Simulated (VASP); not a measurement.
# GdZn (Pm-3m) in VASP: single point with LDA

Aim: the single point of GdZn with LDA.

Everything below comes from runs of VASP 6.6.1. Logs are shortened: lines on timing, memory, paths and dates and some standing lists are left out, and cuts for length are marked.

## Step 1: The cell of the first run

It takes space group Pm-3m (No. 221, cubic). Conventional cell: a = 3.618 Å, b = 3.618 Å, c = 3.618 Å, α = 90.00°, β = 90.00°, γ = 90.00°. Within 4.1 Å of Gd (site symmetry m-3m) lie 8 Zn at 3.13 Å and 6 Gd at 3.62 Å. Zn (site symmetry m-3m) has 8 Gd at 3.13 Å and 6 Zn at 3.62 Å within 4.1 Å.

## Step 2: Single point, LDA, collinear spin, ferromagnetic start

POSCAR reads:

```
GdZn
1.0
    3.6180000000      0.0000000000      0.0000000000
    0.0000000000      3.6180000000      0.0000000000
    0.0000000000      0.0000000000      3.6180000000
Gd Zn
1 1
Direct
    0.0000000000      0.0000000000      0.0000000000
    0.5000000000      0.5000000000      0.5000000000
```

INCAR.step1 reads:

```
PREC = Accurate
ENCUT = 520
EDIFF = 1E-7
ISMEAR = -1
SIGMA = 0.05
LREAL = False
LASPH = True
NELM = 150
ALGO = Normal
ISIF = 2
LWAVE = False
LCHARG = True
ISPIN = 2
MAGMOM = 7.1 0
LMAXMIX = 6
GGA = CA
NBANDS = 26
```

KPOINTS.step1 reads:

```
regular mesh
0
Gamma
  11 11 11
```

INCAR.step2 reads:

```
PREC = Accurate
ENCUT = 520
EDIFF = 1E-7
ISMEAR = -5
SIGMA = 0.05
LREAL = False
LASPH = True
NELM = 150
ALGO = Normal
ISIF = 2
LWAVE = False
LCHARG = False
ISPIN = 2
MAGMOM = 7.1 0
LORBIT = 10
LMAXMIX = 6
GGA = CA
NEDOS = 2001
ICHARG = 11
```

KPOINTS.step2 reads:

```
regular mesh
0
Gamma
  17 17 17
```

Potentials or basis: VASP PAW PBE potentials, release 64 (Gd, Zn).

Command:

```console
$ cat potpaw_PBE.64/Gd/POTCAR potpaw_PBE.64/Zn/POTCAR > POTCAR
$ cp INCAR.step1 INCAR
$ cp KPOINTS.step1 KPOINTS
$ mpirun -np 1 vasp_std > vasp.out
$ cp INCAR.step2 INCAR
$ cp KPOINTS.step2 KPOINTS
$ mpirun -np 1 vasp_std > vasp.out
```

OUTCAR:

```text
PREC = Accurate
   ENCUT = 520
   EDIFF = 1E-7
   ISMEAR = -5
   LREAL = False
   LASPH = True
   NELM = 150
   ISIF = 2
   ISPIN = 2
   LORBIT = 10
   GGA = CA
   ICHARG = 11

 ion  position               nearest neighbor table
   1  0.000  0.000  0.000-   2 3.13   2 3.13   2 3.13   2 3.13   2 3.13   2 3.13   2 3.13   2 3.13

   2  0.500  0.500  0.500-   1 3.13   1 3.13   1 3.13   1 3.13   1 3.13   1 3.13   1 3.13   1 3.13

  LATTYP: Found a simple cubic cell.
 ALAT       =     3.6180000000

  Lattice vectors:

 A1 = (   3.6180000000,   0.0000000000,   0.0000000000)
 A2 = (   0.0000000000,   3.6180000000,   0.0000000000)
 A3 = (   0.0000000000,   0.0000000000,   3.6180000000)

Analysis of symmetry for initial positions (statically):
=====================================================================
 Subroutine PRICEL returns:
 Original cell was already a primitive cell.

 Routine SETGRP: Setting up the symmetry group for a
 simple cubic supercell.

 Subroutine GETGRP returns: Found 48 space group operations
 (whereof 48 operations were pure point group operations)
 out of a pool of 48 trial point group operations.

The static configuration has the point symmetry O_h .

Analysis of symmetry for dynamics (positions and initial velocities):
=====================================================================
 Subroutine PRICEL returns:
 Original cell was already a primitive cell.

 Routine SETGRP: Setting up the symmetry group for a
 simple cubic supercell.

 Subroutine GETGRP returns: Found 48 space group operations
 (whereof 48 operations were pure point group operations)
 out of a pool of 48 trial point group operations.

The dynamic configuration has the point symmetry O_h .

Analysis of structural, dynamic, and magnetic symmetry:
=====================================================================
 Subroutine PRICEL returns:
 Original cell was already a primitive cell.

 Routine SETGRP: Setting up the symmetry group for a
 simple cubic supercell.

 Subroutine GETGRP returns: Found 48 space group operations
 (whereof 48 operations were pure point group operations)
 out of a pool of 48 trial point group operations.

The overall configuration has the point symmetry O_h .

 Subroutine INISYM returns: Found 48 space group operations
 (whereof 48 operations are pure point group operations),
 and found     1 'primitive' translations

----------------------------------------------------------------------------------------

                                     Primitive cell

  volume of cell :      47.3593

  direct lattice vectors                    reciprocal lattice vectors
     3.618000000  0.000000000  0.000000000     0.276395799  0.000000000  0.000000000
     0.000000000  3.618000000  0.000000000     0.000000000  0.276395799  0.000000000
     0.000000000  0.000000000  3.618000000     0.000000000  0.000000000  0.276395799

  length of vectors
     3.618000000  3.618000000  3.618000000     0.276395799  0.276395799  0.276395799

  position of ions in fractional coordinates (direct lattice)
     0.000000000  0.000000000  0.000000000
     0.500000000  0.500000000  0.500000000

  ion indices of the primitive-cell ions
   primitive index   ion index
                 1           1
                 2           2

----------------------------------------------------------------------------------------

 KPOINTS: regular mesh

Automatic generation of k-mesh.
 Grid dimensions read from file:
 generate k-points for:   17   17   17

 Generating k-lattice:

  Cartesian coordinates                     Fractional coordinates (reciprocal lattice)
     0.016258576  0.000000000  0.000000000     0.058823529  0.000000000  0.000000000
     0.000000000  0.016258576  0.000000000     0.000000000  0.058823529  0.000000000
     0.000000000  0.000000000  0.016258576     0.000000000  0.000000000  0.058823529

  Length of vectors
     0.016258576  0.016258576  0.016258576

  Shift w.r.t. Gamma in fractional coordinates (k-lattice)
     0.000000000  0.000000000  0.000000000

 TETIRR: Found   2433 inequivalent tetrahedra from    29478

 Subroutine IBZKPT returns following result:
 ===========================================

 Found    165 irreducible k-points:

 Following reciprocal coordinates:
            Coordinates               Weight
  0.000000  0.000000  0.000000      1.000000
  0.058824  0.000000  0.000000      6.000000
  0.117647  0.000000  0.000000      6.000000
  0.176471  0.000000  0.000000      6.000000
  0.235294  0.000000  0.000000      6.000000
  0.294118  0.000000  0.000000      6.000000
[... 16 lines left out ...]
  0.411765  0.117647  0.000000     24.000000
  0.470588  0.117647  0.000000     24.000000
 [... further k-points ...]
   k-points           NKPTS =    165   k-points in BZ     NKDIM =    165   number of bands    NBANDS=     23
   number of dos      NEDOS =   2001   number of ions     NIONS =      2
   total plane-waves  NPLWV =  21952
   dimension x,y,z NGX =    28 NGY =   28 NGZ =   28
   dimension x,y,z NGXF=    56 NGYF=   56 NGZF=   56
   ions per type =               1   1
   NGX,Y,Z   is equivalent  to a cutoff of  12.87, 12.87, 12.87 a.u.
   NGXF,Y,Z  is equivalent  to a cutoff of  25.73, 25.73, 25.73 a.u.
 SYSTEM =  unknown system
   PREC   = accura    normal or accurate (medium, high low for compatibility)
   ISTART =      0    job   : 0-new  1-cont  2-samecut
   ICHARG =     11    charge: 1-file 2-atom 10-const
   ISPIN  =      2    spin polarized calculation?
   LNONCOLLINEAR =      F non collinear calculations
   LSORBIT =      F    spin-orbit coupling
   LASPH  =      T    aspherical Exc in radial PAW
   ENCUT  =  520.0 eV  38.22 Ry    6.18 a.u.   6.73  6.73  6.73*2*pi/ulx,y,z
   NELM   =    150;   NELMIN=  2; NELMDL=  0     # of ELM steps
   EDIFF  = 0.1E-06   stopping-criterion for ELM
   LREAL  =      F    real-space projection
   EDIFFG = 0.1E-05   stopping-criterion for IOM
   NSW    =      0    number of steps for IOM
   IBRION =     -1    ionic relax: 0-MD 1-quasi-New 2-CG
   NFREE  =      0    steps in history (QN), initial steepest desc. (CG)
   ISIF   =      2    stress and relaxation
   ISYM   =      2    0-nonsym 1-usesym 2-fastsym
   POTIM  = 0.5000    time-step for ionic-motion
   TEBEG  =    0.0;   TEEND  =   0.0 temperature during run
   PSTRESS=    0.0 pullay stress
   NELECT =      30.0000    total number of electrons
   NUPDOWN=      -1.0000    fix difference up-down
   EMIN   =  10.00;   EMAX   =-10.00  energy-range for DOS
   EFERMI =   0.00;   METHOD = LEGACY
   ISMEAR =    -5;   SIGMA  =   0.05  broadening in eV -4-tet -1-fermi 0-gaus
   EFERMI_NEDOS =   21; number of points for ismear=-14 and -15
   IALGO  =     38    algorithm
   IMIX   =      4    mixing-type and parameters
     AMIX     =   0.40;   BMIX     =  1.00
     AMIX_MAG =   1.60;   BMIX_MAG =  1.00
  volume/ion in A,a.u.               =      23.68       159.80
  Fermi-wavevector in a.u.,A,eV,Ry     =   1.405983  2.656922 26.895830  1.976788
  Thomas-Fermi vector in A             =   2.528389
   LORBIT       =     10    0 simple, 1 ext, 2 COOP (PROOUT), +10 PAW based schemes
   GGA     = CA    functional components
   LHFCALC =     F    Hartree Fock is set to
   AEXX    =    0.0000 exact exchange contribution
   IVDW    =     0    specifies the selected vdW correction
   LEPSILON=     F    determine dielectric tensor
   LRPA    =     F    only Hartree local field effects (RPA)
 spin polarized calculation
 Fermi weights with tetrahedron method with Bloechl corrections
  energy-cutoff  :      520.00
  volume of cell :       47.36
 maximum number of plane-waves:      1319
 NGX is ok and might be reduce to    28

 number of electron      29.9999975 magnetization       7.2944920

 Free energy of the ion-electron system (eV)
  ---------------------------------------------------
  ext. energy  EPLUGINS =         0.00000000
  ---------------------------------------------------
  free energy    TOTEN  =       -14.18145019 eV

  energy without entropy =      -14.18145019  energy(sigma->0) =      -14.18145019

 E-fermi :   2.5950     XC(G=0): -10.8819

 val. band max:        2.6062982684   @ k =   0.2353   0.2353   0.2353
 cond. band min:       2.5856709314   @ k =   0.4118   0.4118   0.0588
 fundamental gap:     -0.0206273370
 Fermi energy:         2.5950409206

 spin component 1

 k-point     1 :       0.0000    0.0000    0.0000
  band No.  band energies     occupation
      1     -42.1032      1.00000
      2     -19.5326      1.00000
      3     -19.5326      1.00000
      4     -19.5326      1.00000
      5      -4.5499      1.00000
      6      -4.5499      1.00000
[... 15 lines left out ...]
     22       6.8524      0.00000
     23       7.3648      0.00000
[... 575 lines left out ...]
      1     -42.0791      1.00000
      2     -19.9248      1.00000
      3     -19.5487      1.00000
      4     -19.4931      1.00000
      5      -4.4874      1.00000
      6      -4.4257      1.00000
[... 15 lines left out ...]
     22       6.6645      0.00000
     23       8.1766      0.00000

 [... further k-points ...]

 spin component 2

 k-point     1 :       0.0000    0.0000    0.0000
  band No.  band energies     occupation
      1     -39.2285      1.00000
      2     -17.3713      1.00000
      3     -17.3713      1.00000
      4     -17.3713      1.00000
      5      -4.5240      1.00000
      6      -4.5240      1.00000
[... 15 lines left out ...]
     22       7.8152      0.00000
     23       7.8941      0.00000
[... 575 lines left out ...]
      1     -39.1982      1.00000
      2     -17.8573      1.00000
      3     -17.3902      1.00000
      4     -17.3212      1.00000
      5      -4.4629      1.00000
      6      -4.4052      1.00000
[... 15 lines left out ...]
     22       7.7132      0.00000
     23       9.3318      0.00000

 [... further k-points ...]

------------------------ aborting loop because EDIFF is reached ----------------------------------------

  FORCE on cell =-STRESS in cart. coord.  units (eV):
  Direction    XX          YY          ZZ          XY          YZ          ZX
  --------------------------------------------------------------------------------------
  -------------------------------------------------------------------------------------
  Total       -1.8338078     -1.8338078     -1.8338078     -0.0000000     -0.0000000      0.0000000
  in kB      -62.0381306    -62.0381306    -62.0381306     -0.0000000     -0.0000000      0.0000000
  external PRESSURE =     -62.0381306 kB  Pullay stress =       0.0000000 kB

 VOLUME and BASIS-vectors are now :
 -----------------------------------------------------------------------------
  energy-cutoff  :      520.00
  volume of cell :       47.36
      direct lattice vectors                 reciprocal lattice vectors
     3.618000000  0.000000000  0.000000000     0.276395799  0.000000000  0.000000000
     0.000000000  3.618000000  0.000000000     0.000000000  0.276395799  0.000000000
     0.000000000  0.000000000  3.618000000     0.000000000  0.000000000  0.276395799

 POSITION                                       TOTAL-FORCE (eV/Angst)
 -----------------------------------------------------------------------------------
      0.00000      0.00000      0.00000         0.000000      0.000000      0.000000
      1.80900      1.80900      1.80900         0.000000      0.000000      0.000000
 -----------------------------------------------------------------------------------
    total drift:                               -0.000000      0.000000      0.000000

  FREE ENERGIE OF THE ION-ELECTRON SYSTEM (eV)
  ---------------------------------------------------
  free  energy   TOTEN  =       -14.1814501866 eV

  energy  without entropy=      -14.1814501866  energy(sigma->0) =      -14.18145019

 total charge

# of ion       s       p       d       f       tot
--------------------------------------------------
    1        2.047   5.554   0.536   7.047  15.184
    2        0.700   0.395   9.696   0.000  10.792
--------------------------------------------------
tot          2.747   5.949  10.233   7.047  25.976

 magnetization (x)

# of ion       s       p       d       f       tot
--------------------------------------------------
    1        0.002  -0.048   0.162   6.736   6.852
    2       -0.020   0.016   0.010   0.000   0.006
--------------------------------------------------
tot         -0.017  -0.032   0.171   6.736   6.857
```

It took 5.5 min on 1 thread of Intel Xeon Platinum 8488C (Sapphire Rapids), shared host; peak memory 0.41 GiB.

What came out:

* Net moment: 7.29 μB per cell
* Site moments: Gd +6.85; Zn +0.01 μB
* Valence electrons inside the program's atomic spheres: Gd 15.18; Zn 10.79

Caveat: the PAW data sets were made with another functional, which shifts forces and pressure a little; spin-orbit coupling is left out, which moves the levels of the heavy elements; semilocal functionals describe open f shells poorly, which spoils levels, moments and volumes. The state reached can hang on the start; a lower one may exist.
